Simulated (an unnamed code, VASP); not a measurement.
# Cross-check of CdCl2 between VASP and the unnamed code, part 2 of 2

Wanted: the spread between two codes on one cell, functional and k mesh. The cell is taken from a series of VASP runs on this material, whose earlier steps may have relaxed, scaled or displaced it; both programs get it as it stands.

VASP 6.6.1 and the unnamed code.

So far. Step 3 (VASP: band structure, PBEsol, spin-orbit coupling): The run ends at a pressure of -0.20 GPa, with forces up to 0.0022 eV/Å.

## 4. Comparison

Known differences besides the potentials themselves: spin-orbit coupling enters by fully relativistic files in the unnamed code and inside the spheres in VASP; the data sets hold 34 valence electrons in the unnamed code (fully relativistic PAW (standard-fr) files) and 26 in VASP; the cutoff is 420 eV in the unnamed code and 400 eV in VASP; the unnamed code makes its cores anew for this functional, VASP keeps those of its PBE data sets. Total energies have different zeros and are not compared.

The two programs side by side:

| quantity | unnamed code | VASP | difference |
| --- | --- | --- | --- |
| pressure (GPa) | -0.21 | -0.20 | -0.01 |
| gap over the path points (eV) | 3.385 | 3.382 | +0.003 |

Levels at points of the path, from each program's valence-band top (eV; 8 filled, then empty):

| k (reciprocal lattice) | unnamed code | VASP |
| --- | --- | --- |
| 0.000 0.000 0.000 | -0.67 -0.67 -0.25 -0.25 -0.22 -0.22 -0.20 -0.20 3.38 3.38 5.92 5.92 8.68 8.68 | -0.65 -0.65 -0.24 -0.24 -0.21 -0.21 -0.20 -0.20 3.38 3.38 5.95 5.95 8.76 8.76 |
| 0.133 0.000 0.000 | -0.85 -0.85 -0.65 -0.65 -0.26 -0.26 -0.19 -0.19 3.98 3.98 6.49 6.49 8.09 8.09 | -0.85 -0.85 -0.65 -0.65 -0.26 -0.26 -0.19 -0.19 3.98 3.98 6.52 6.52 8.14 8.14 |
| 0.300 0.000 0.000 | -1.52 -1.52 -1.26 -1.26 -0.38 -0.38 -0.30 -0.30 4.93 4.93 7.10 7.10 8.56 8.56 | -1.52 -1.52 -1.26 -1.26 -0.38 -0.38 -0.30 -0.30 4.93 4.93 7.13 7.13 8.59 8.59 |
| 0.467 0.000 0.000 | -1.64 -1.64 -1.53 -1.53 -0.64 -0.64 -0.33 -0.33 4.95 4.95 7.22 7.22 9.25 9.25 | -1.64 -1.64 -1.53 -1.53 -0.64 -0.64 -0.33 -0.33 4.95 4.95 7.26 7.26 9.32 9.32 |
| 0.500 0.038 -0.038 | -1.71 -1.71 -1.60 -1.60 -0.60 -0.60 -0.38 -0.38 5.01 5.01 7.39 7.39 9.20 9.20 | -1.70 -1.70 -1.60 -1.60 -0.60 -0.60 -0.38 -0.38 5.02 5.02 7.44 7.44 9.26 9.26 |
| 0.500 0.102 -0.102 | -2.03 -2.03 -1.86 -1.86 -0.50 -0.50 -0.45 -0.45 5.26 5.26 8.15 8.15 8.99 8.99 | -2.03 -2.03 -1.86 -1.86 -0.50 -0.50 -0.45 -0.45 5.27 5.27 8.20 8.20 9.04 9.04 |
| 0.500 0.166 -0.166 | -2.17 -2.17 -1.90 -1.90 -0.48 -0.48 -0.36 -0.36 5.28 5.28 8.12 8.12 8.54 8.54 | -2.18 -2.18 -1.90 -1.90 -0.48 -0.48 -0.36 -0.36 5.29 5.29 8.18 8.18 8.60 8.60 |
| 0.768 0.500 0.232 | -2.00 -2.00 -1.44 -1.44 -0.47 -0.47 -0.32 -0.32 5.11 5.11 7.85 7.85 8.27 8.27 | -2.00 -2.00 -1.44 -1.44 -0.46 -0.46 -0.32 -0.32 5.12 5.12 7.89 7.89 8.32 8.32 |
| 0.665 0.500 0.335 | -1.41 -1.41 -0.87 -0.87 -0.70 -0.70 -0.25 -0.25 4.99 4.99 7.69 7.69 8.22 8.22 | -1.41 -1.41 -0.86 -0.86 -0.69 -0.69 -0.25 -0.25 4.99 4.99 7.71 7.71 8.26 8.26 |
| 0.562 0.500 0.438 | -0.98 -0.98 -0.91 -0.91 -0.32 -0.32 -0.13 -0.13 4.65 4.65 6.39 6.39 8.75 8.75 | -0.97 -0.97 -0.90 -0.90 -0.32 -0.32 -0.13 -0.13 4.65 4.65 6.41 6.41 8.81 8.81 |

At this near-relaxed geometry the largest component of a force difference is 49 meV/Å. Among the levels compared at these points, filled levels agree within 12 meV and empty ones within 77 meV. The unnamed code's pressure holds a Pulay correction of 0.02 GPa; VASP's holds none.

## 5. Further runs

Further runs change the set-up of one program: the unnamed code's method, potentials or start, or VASP's data sets, cutoff or form of LDA. The table gives the unnamed code less VASP for each quantity, since a change that brings one quantity closer may part another.

| run | r.m.s. force difference (meV/Å) | pressure (GPa) | gap over the path points (eV) |
| --- | --- | --- | --- |
| as above | 23 | -0.012 | 0.0026 |
| cores kept as stored | 22 | -1.4e-4 | 0.0039 |
| unnamed code's larger PAW set (cutoff 900 eV) | 22 | 0.0025 | 0.0031 |

Wall times of the further runs, in the table's order: the unnamed code 47 s and the unnamed code 2.8 min, on 2 threads of Arm Neoverse N1, shared host.

## 6. The unnamed code: single point, PBEsol, spin-orbit coupling

A single point gives forces, pressure and levels at one fixed geometry, so differences don't come from the geometry; what else differs is listed under the comparison.

The cell is taken from a series of VASP runs on this material, whose earlier steps may have relaxed, scaled or displaced it; both programs get it as it stands.

Contents of input.yaml:

```yaml
crystal:
  lattice:
    - [1.925000042, 1.111399293, 5.82]
    - [-1.925000042, 1.111399293, 5.82]
    - [0.0, -2.222798585, 5.82]
  atoms:
    - { symbol: Cd, position: [0.0, 0.0, 0.0] }
    - { symbol: Cl, position: [0.2525217022, 0.2525217022, 0.2525217022] }
    - { symbol: Cl, position: [0.7474782978, 0.7474782978, 0.7474782978] }
hamiltonian:
  xc: pbesol
  pseudopotentials: { kind: paw_fr }
magnetization:
  noncollinear: true
  spin_orbit: true
kpoints:
  mp_grid: { grid: [8, 8, 8] }
scf:
  occupations: { method: gaussian, width: 0.02 }
  n_extra_bands: 8
output:
  forces: true
  stress: true
  eigenvalues: true
  write_density: true
  write_potential: true
  elf: true
  volumetric_format: npy
```

Run with:

```bash
> dft run input.yaml --threads 2 --pin off --max-ram 4608MiB --backend cpu --events-out ev --progress --plain --runs-dir out
```

Numbers of over 12 decimals in the logs are rounded to 6 here.

The program printed:

```text
[...]
Crystal: 3 atoms, lattice volume = 74.709 Å³
Basis set: ecut = 420 eV, 1465 PW (Γ), FFT grids on a1−a2, a2, −a2+a3, exchange–correlation on 54×90×54 points (8 copies of the dense FFT grid, shifted against one another)
Bands: 42, of which v1, the nominal top of the filled ones, is band 34 counted from 1 (33 counted from 0)
[...]
k-point 0: bands = [... 30 lower, 3.6298, 3.6298, 3.6486, 3.6486, 7.2364, 7.2364, 9.7726, 9.7726, ... 4 higher]
  k-point 1: bands = [... 30 lower, 3.5949, 3.5949, 3.6614, 3.6614, 7.7743, 7.7743, 10.2842, 10.2842, ... 4 higher]
  k-point 2: bands = [... 30 lower, 3.5315, 3.5315, 3.5786, 3.5786, 8.6172, 8.6172, 10.9088, 10.9088, ... 4 higher]
  k-point 64: bands = [... 30 lower, 3.7137, 3.7137, 3.7559, 3.7559, 8.3405, 8.3405, 9.8516, 9.8516, ... 4 higher]
[key lines of the parts left out:]
SCF converged after 8 iterations
Magnetization: |M| = 0.0000 μB,  M = (+0.0000, +0.0000, +0.0000) μB
Free energy (F): -10311.589640 eV
Fermi energy:    5.544266 eV
P = ⅓ Tr σ = -0.2116 GPa (-2.116 kbar)
```

The job ended after 44 s (2 threads of Arm Neoverse N1, shared host; peak memory 0.62 GiB; 86 s of CPU time).

The run ends at a pressure of -0.21 GPa, with forces up to 0.051 eV/Å.

## 7. VASP: single point, PBEsol, spin-orbit coupling

The same cell, functional, mesh and smearing now go to VASP, with its own data sets and cutoff.

Contents of INCAR:

```
SYSTEM = CdCl2
PREC = Accurate
ENCUT = 400
EDIFF = 1E-08
NELM = 100
ISMEAR = 0
SIGMA = 0.02
LREAL = .FALSE.
ALGO = Normal
GGA = PS
LNONCOLLINEAR = .TRUE.
MAGMOM = 0 0 0 0 0 0 0 0 0
NBANDS = 38
GGA_COMPAT = .FALSE.
LASPH = .TRUE.
LSORBIT = .TRUE.
LORBIT = 11
LWAVE = .FALSE.
LCHARG = .FALSE.
KPAR = 4
```

Contents of POSCAR:

```
CdCl2
1.0
    1.9250000420      1.1113992930      5.8200000000
   -1.9250000420      1.1113992930      5.8200000000
    0.0000000000     -2.2227985850      5.8200000000
Cd Cl
1 2
Direct
    0.0000000000      0.0000000000      0.0000000000
    0.2525217022      0.2525217022      0.2525217022
    0.7474782978      0.7474782978      0.7474782978
```

Contents of KPOINTS:

```
Automatic mesh
0
Gamma
8 8 8
0 0 0
```

Contents of KPOINTS_OPT:

```
points round the band edges
26
Reciprocal
  0.5000000000   0.5000000000   0.0000000000 1
  0.0000000000   0.0000000000   0.0000000000 1
  0.4975490138   0.5024509862  -0.0000000000 1
  0.5024509862   0.4975490138   0.0000000000 1
  0.4985849225   0.4985849225   0.0028301551 1
  0.5014150775   0.5014150775  -0.0028301551 1
  0.4925897458   0.4925897458  -0.0074102542 1
  0.5074102542   0.5074102542   0.0074102542 1
  0.4908088018   0.5091911982  -0.0000000000 1
  0.5091911982   0.4908088018   0.0000000000 1
  0.4946934593   0.4946934593   0.0106130815 1
  0.5053065407   0.5053065407  -0.0106130815 1
  0.4722115469   0.4722115469  -0.0277884531 1
  0.5277884531   0.5277884531   0.0277884531 1
 -0.0024509862   0.0024509862  -0.0000000000 1
  0.0024509862  -0.0024509862   0.0000000000 1
 -0.0014150775  -0.0014150775   0.0028301551 1
  0.0014150775   0.0014150775  -0.0028301551 1
 -0.0074102542  -0.0074102542  -0.0074102542 1
  0.0074102542   0.0074102542   0.0074102542 1
 -0.0091911982   0.0091911982  -0.0000000000 1
  0.0091911982  -0.0091911982   0.0000000000 1
 -0.0053065407  -0.0053065407   0.0106130815 1
  0.0053065407   0.0053065407  -0.0106130815 1
 -0.0277884531  -0.0277884531  -0.0277884531 1
  0.0277884531   0.0277884531   0.0277884531 1
```

PAW data sets: Cd and Cl (PBE family, release 64).

Run with:

```bash
> mpirun -np 4 vasp_ncl
```

The program printed:

```text
[banner, memory and clock lines left out]
running    4 mpi-ranks, on    1 nodes
[...]
[... a notice as in an earlier step ...]

 LDA part: xc-table for (Slater+PW92), standard interpolation
 POSCAR, INCAR and KPOINTS ok, starting setup
[...]
entering main loop
       N       E                     dE             d eps       ncg     rms          rms(c)
[... 13 cycles as in an earlier step ...]
DAV:  14    -0.844565885163E+01   -0.33100E-06   -0.31527E-07  5794   0.549E-03    0.177E-03
DAV:  15    -0.844565901353E+01   -0.16191E-06   -0.23954E-07  5168   0.306E-03    0.949E-04
DAV:  16    -0.844565903931E+01   -0.25775E-07   -0.17517E-08  5520   0.107E-03    0.507E-04
DAV:  17    -0.844565905477E+01   -0.15466E-07   -0.13279E-08  4330   0.816E-04    0.298E-04
DAV:  18    -0.844565905860E+01   -0.38262E-08   -0.24677E-09  3886   0.368E-04
   1 F= -.84456591E+01 E0= -.84456591E+01  d E =-.256084E-17  mag=     0.0000    -0.0000    -0.0000
 Start KPOINTS_OPT (optional k-point list driver)
k-point batch [1-26\26]
       N       E                     dE             ncg
DAV:   1     0.158269268239E+04   -0.85809E+04     1984
DAV:   2    -0.282826560482E+04   -0.44110E+04     2394
DAV:   3    -0.313433104439E+04   -0.30607E+03     2270
DAV:   4    -0.313795133090E+04   -0.36203E+01     2378
[...]
DAV:   8    -0.313801803968E+04   -0.15117E-05     2404
DAV:   9    -0.313801803973E+04   -0.50190E-07     2254
DAV:  10    -0.313801803973E+04   -0.41518E-09     1514
```

Parts of OUTCAR (step 7):

```text
  Total       -0.1905256     -0.1905256      0.1082866      0.0000000      0.0000000      0.0000000
  in kB       -4.0859108     -4.0859108      2.3222566      0.0000000      0.0000000      0.0000000
  external PRESSURE =      -1.9498550 kB  Pullay stress =       0.0000000 kB

 POSITION                                       TOTAL-FORCE (eV/Angst)
 -----------------------------------------------------------------------------------
      0.00000      0.00000      0.00000         0.000000     -0.000000     -0.000000
      0.00000      0.00000      4.40903         0.000000      0.000000      0.002245
      0.00000      0.00000     13.05097         0.000000     -0.000000     -0.002245
 -----------------------------------------------------------------------------------
    total drift:                               -0.000000     -0.000000      0.000000

  FREE ENERGIE OF THE ION-ELECTRON SYSTEM (eV)
  ---------------------------------------------------
  free  energy   TOTEN  =        -8.4456590586 eV

  energy  without entropy=       -8.4456590586  energy(sigma->0) =       -8.44565906

 magnetization (x)
# of ion       s       p       d       tot
------------------------------------------
    1        0.000   0.000  -0.000  -0.000
    2        0.000   0.000   0.000   0.000
    3        0.000   0.000   0.000   0.000
--------------------------------------------------
tot          0.000   0.000  -0.000  -0.000

 magnetization (y)
# of ion       s       p       d       tot
------------------------------------------
    1        0.000   0.000   0.000   0.000
    2        0.000   0.000   0.000   0.000
    3        0.000   0.000   0.000   0.000
--------------------------------------------------
tot          0.000   0.000   0.000   0.000

[... 3 parts as in an earlier step ...]

[... 1 further part left out ...]
[key lines of the parts left out:]
E-fermi :  -0.2295
```

The run ends at a pressure of -0.19 GPa, with forces up to 0.0022 eV/Å.

## 8. Side by side

Both answers:

| quantity | unnamed code | VASP | difference |
| --- | --- | --- | --- |
| pressure (GPa) | -0.21 | -0.19 | -0.02 |
| gap on the k mesh (eV) | 3.384 | 3.382 | +0.003 |

At this near-relaxed geometry the largest component of a force difference is 49 meV/Å. A gap on the mesh is an upper bound, since the band edges may lie between its points. The unnamed code's pressure holds a Pulay correction of 0.02 GPa; VASP's holds none.

## 9. Other set-ups

Further runs change the set-up of one program: the unnamed code's method, potentials or start, or VASP's data sets, cutoff or form of LDA. The table gives the unnamed code less VASP for each quantity, since a change that brings one quantity closer may part another.

| run | r.m.s. force difference (meV/Å) | pressure (GPa) | gap on the k mesh (eV) |
| --- | --- | --- | --- |
| as above | 23 | -0.017 | 0.0026 |
| cores kept as stored | 22 | -0.0050 | 0.0040 |
| unnamed code's larger PAW set (cutoff 900 eV) | 22 | -0.0022 | 0.0031 |
| norm-conserving potentials (cutoff 1388 eV) | 19 | 0.046 | 0.0043 |

Wall times of the further runs, in the table's order: the unnamed code 43 s, the unnamed code 2.5 min and the unnamed code 1.9 min, on 2 threads of Arm Neoverse N1, shared host.

## 10. Results

```
r.m.s. force difference (band structure, PBEsol, spin-orbit coupling) : 23 meV/Å
r.m.s. force difference (single point, PBEsol, spin-orbit coupling)   : 23 meV/Å
```

What this shows: The r.m.s. force difference is 23 meV/Å (band structure, PBEsol, spin-orbit coupling), beyond the 12 meV/Å picked in this series as the mark of a large difference. Band structure, PBEsol, spin-orbit coupling, cores kept as stored: the difference in pressure goes from -0.012 to -1.4e-4 GPa; the difference in gap over the path points goes from 0.0026 to 0.0039 eV. Band structure, PBEsol, spin-orbit coupling, the unnamed code's larger PAW set (cutoff 900 eV): the difference in pressure goes from -0.012 to 0.0025 GPa. Single point, PBEsol, spin-orbit coupling, cores kept as stored: the difference in pressure goes from -0.017 to -0.0050 GPa; the difference in gap on the k mesh goes from 0.0026 to 0.0040 eV. Single point, PBEsol, spin-orbit coupling, the unnamed code's larger PAW set (cutoff 900 eV): the difference in pressure goes from -0.017 to -0.0022 GPa. Single point, PBEsol, spin-orbit coupling, norm-conserving potentials (cutoff 1388 eV): the difference in pressure goes from -0.017 to 0.046 GPa; the difference in gap on the k mesh goes from 0.0026 to 0.0043 eV. 12 further runs of this series are not shown here. Such differences can come from data sets, numerical settings and the points named under the comparisons, not from the functional's error against experiment.

[Lines on the potential files, build, host, timing and source positions are cut from VASP's logs without a mark.]

[Logs are printed without paths, hosts, clocks, repeated set-up lines and the standing remarks that a program may print on its own settings, such as how far it seeks lower states.]

[Hosts, paths, dates, database ids (printed as entryN), source tags and the programs' standing remarks are cut or masked in the printed files.]
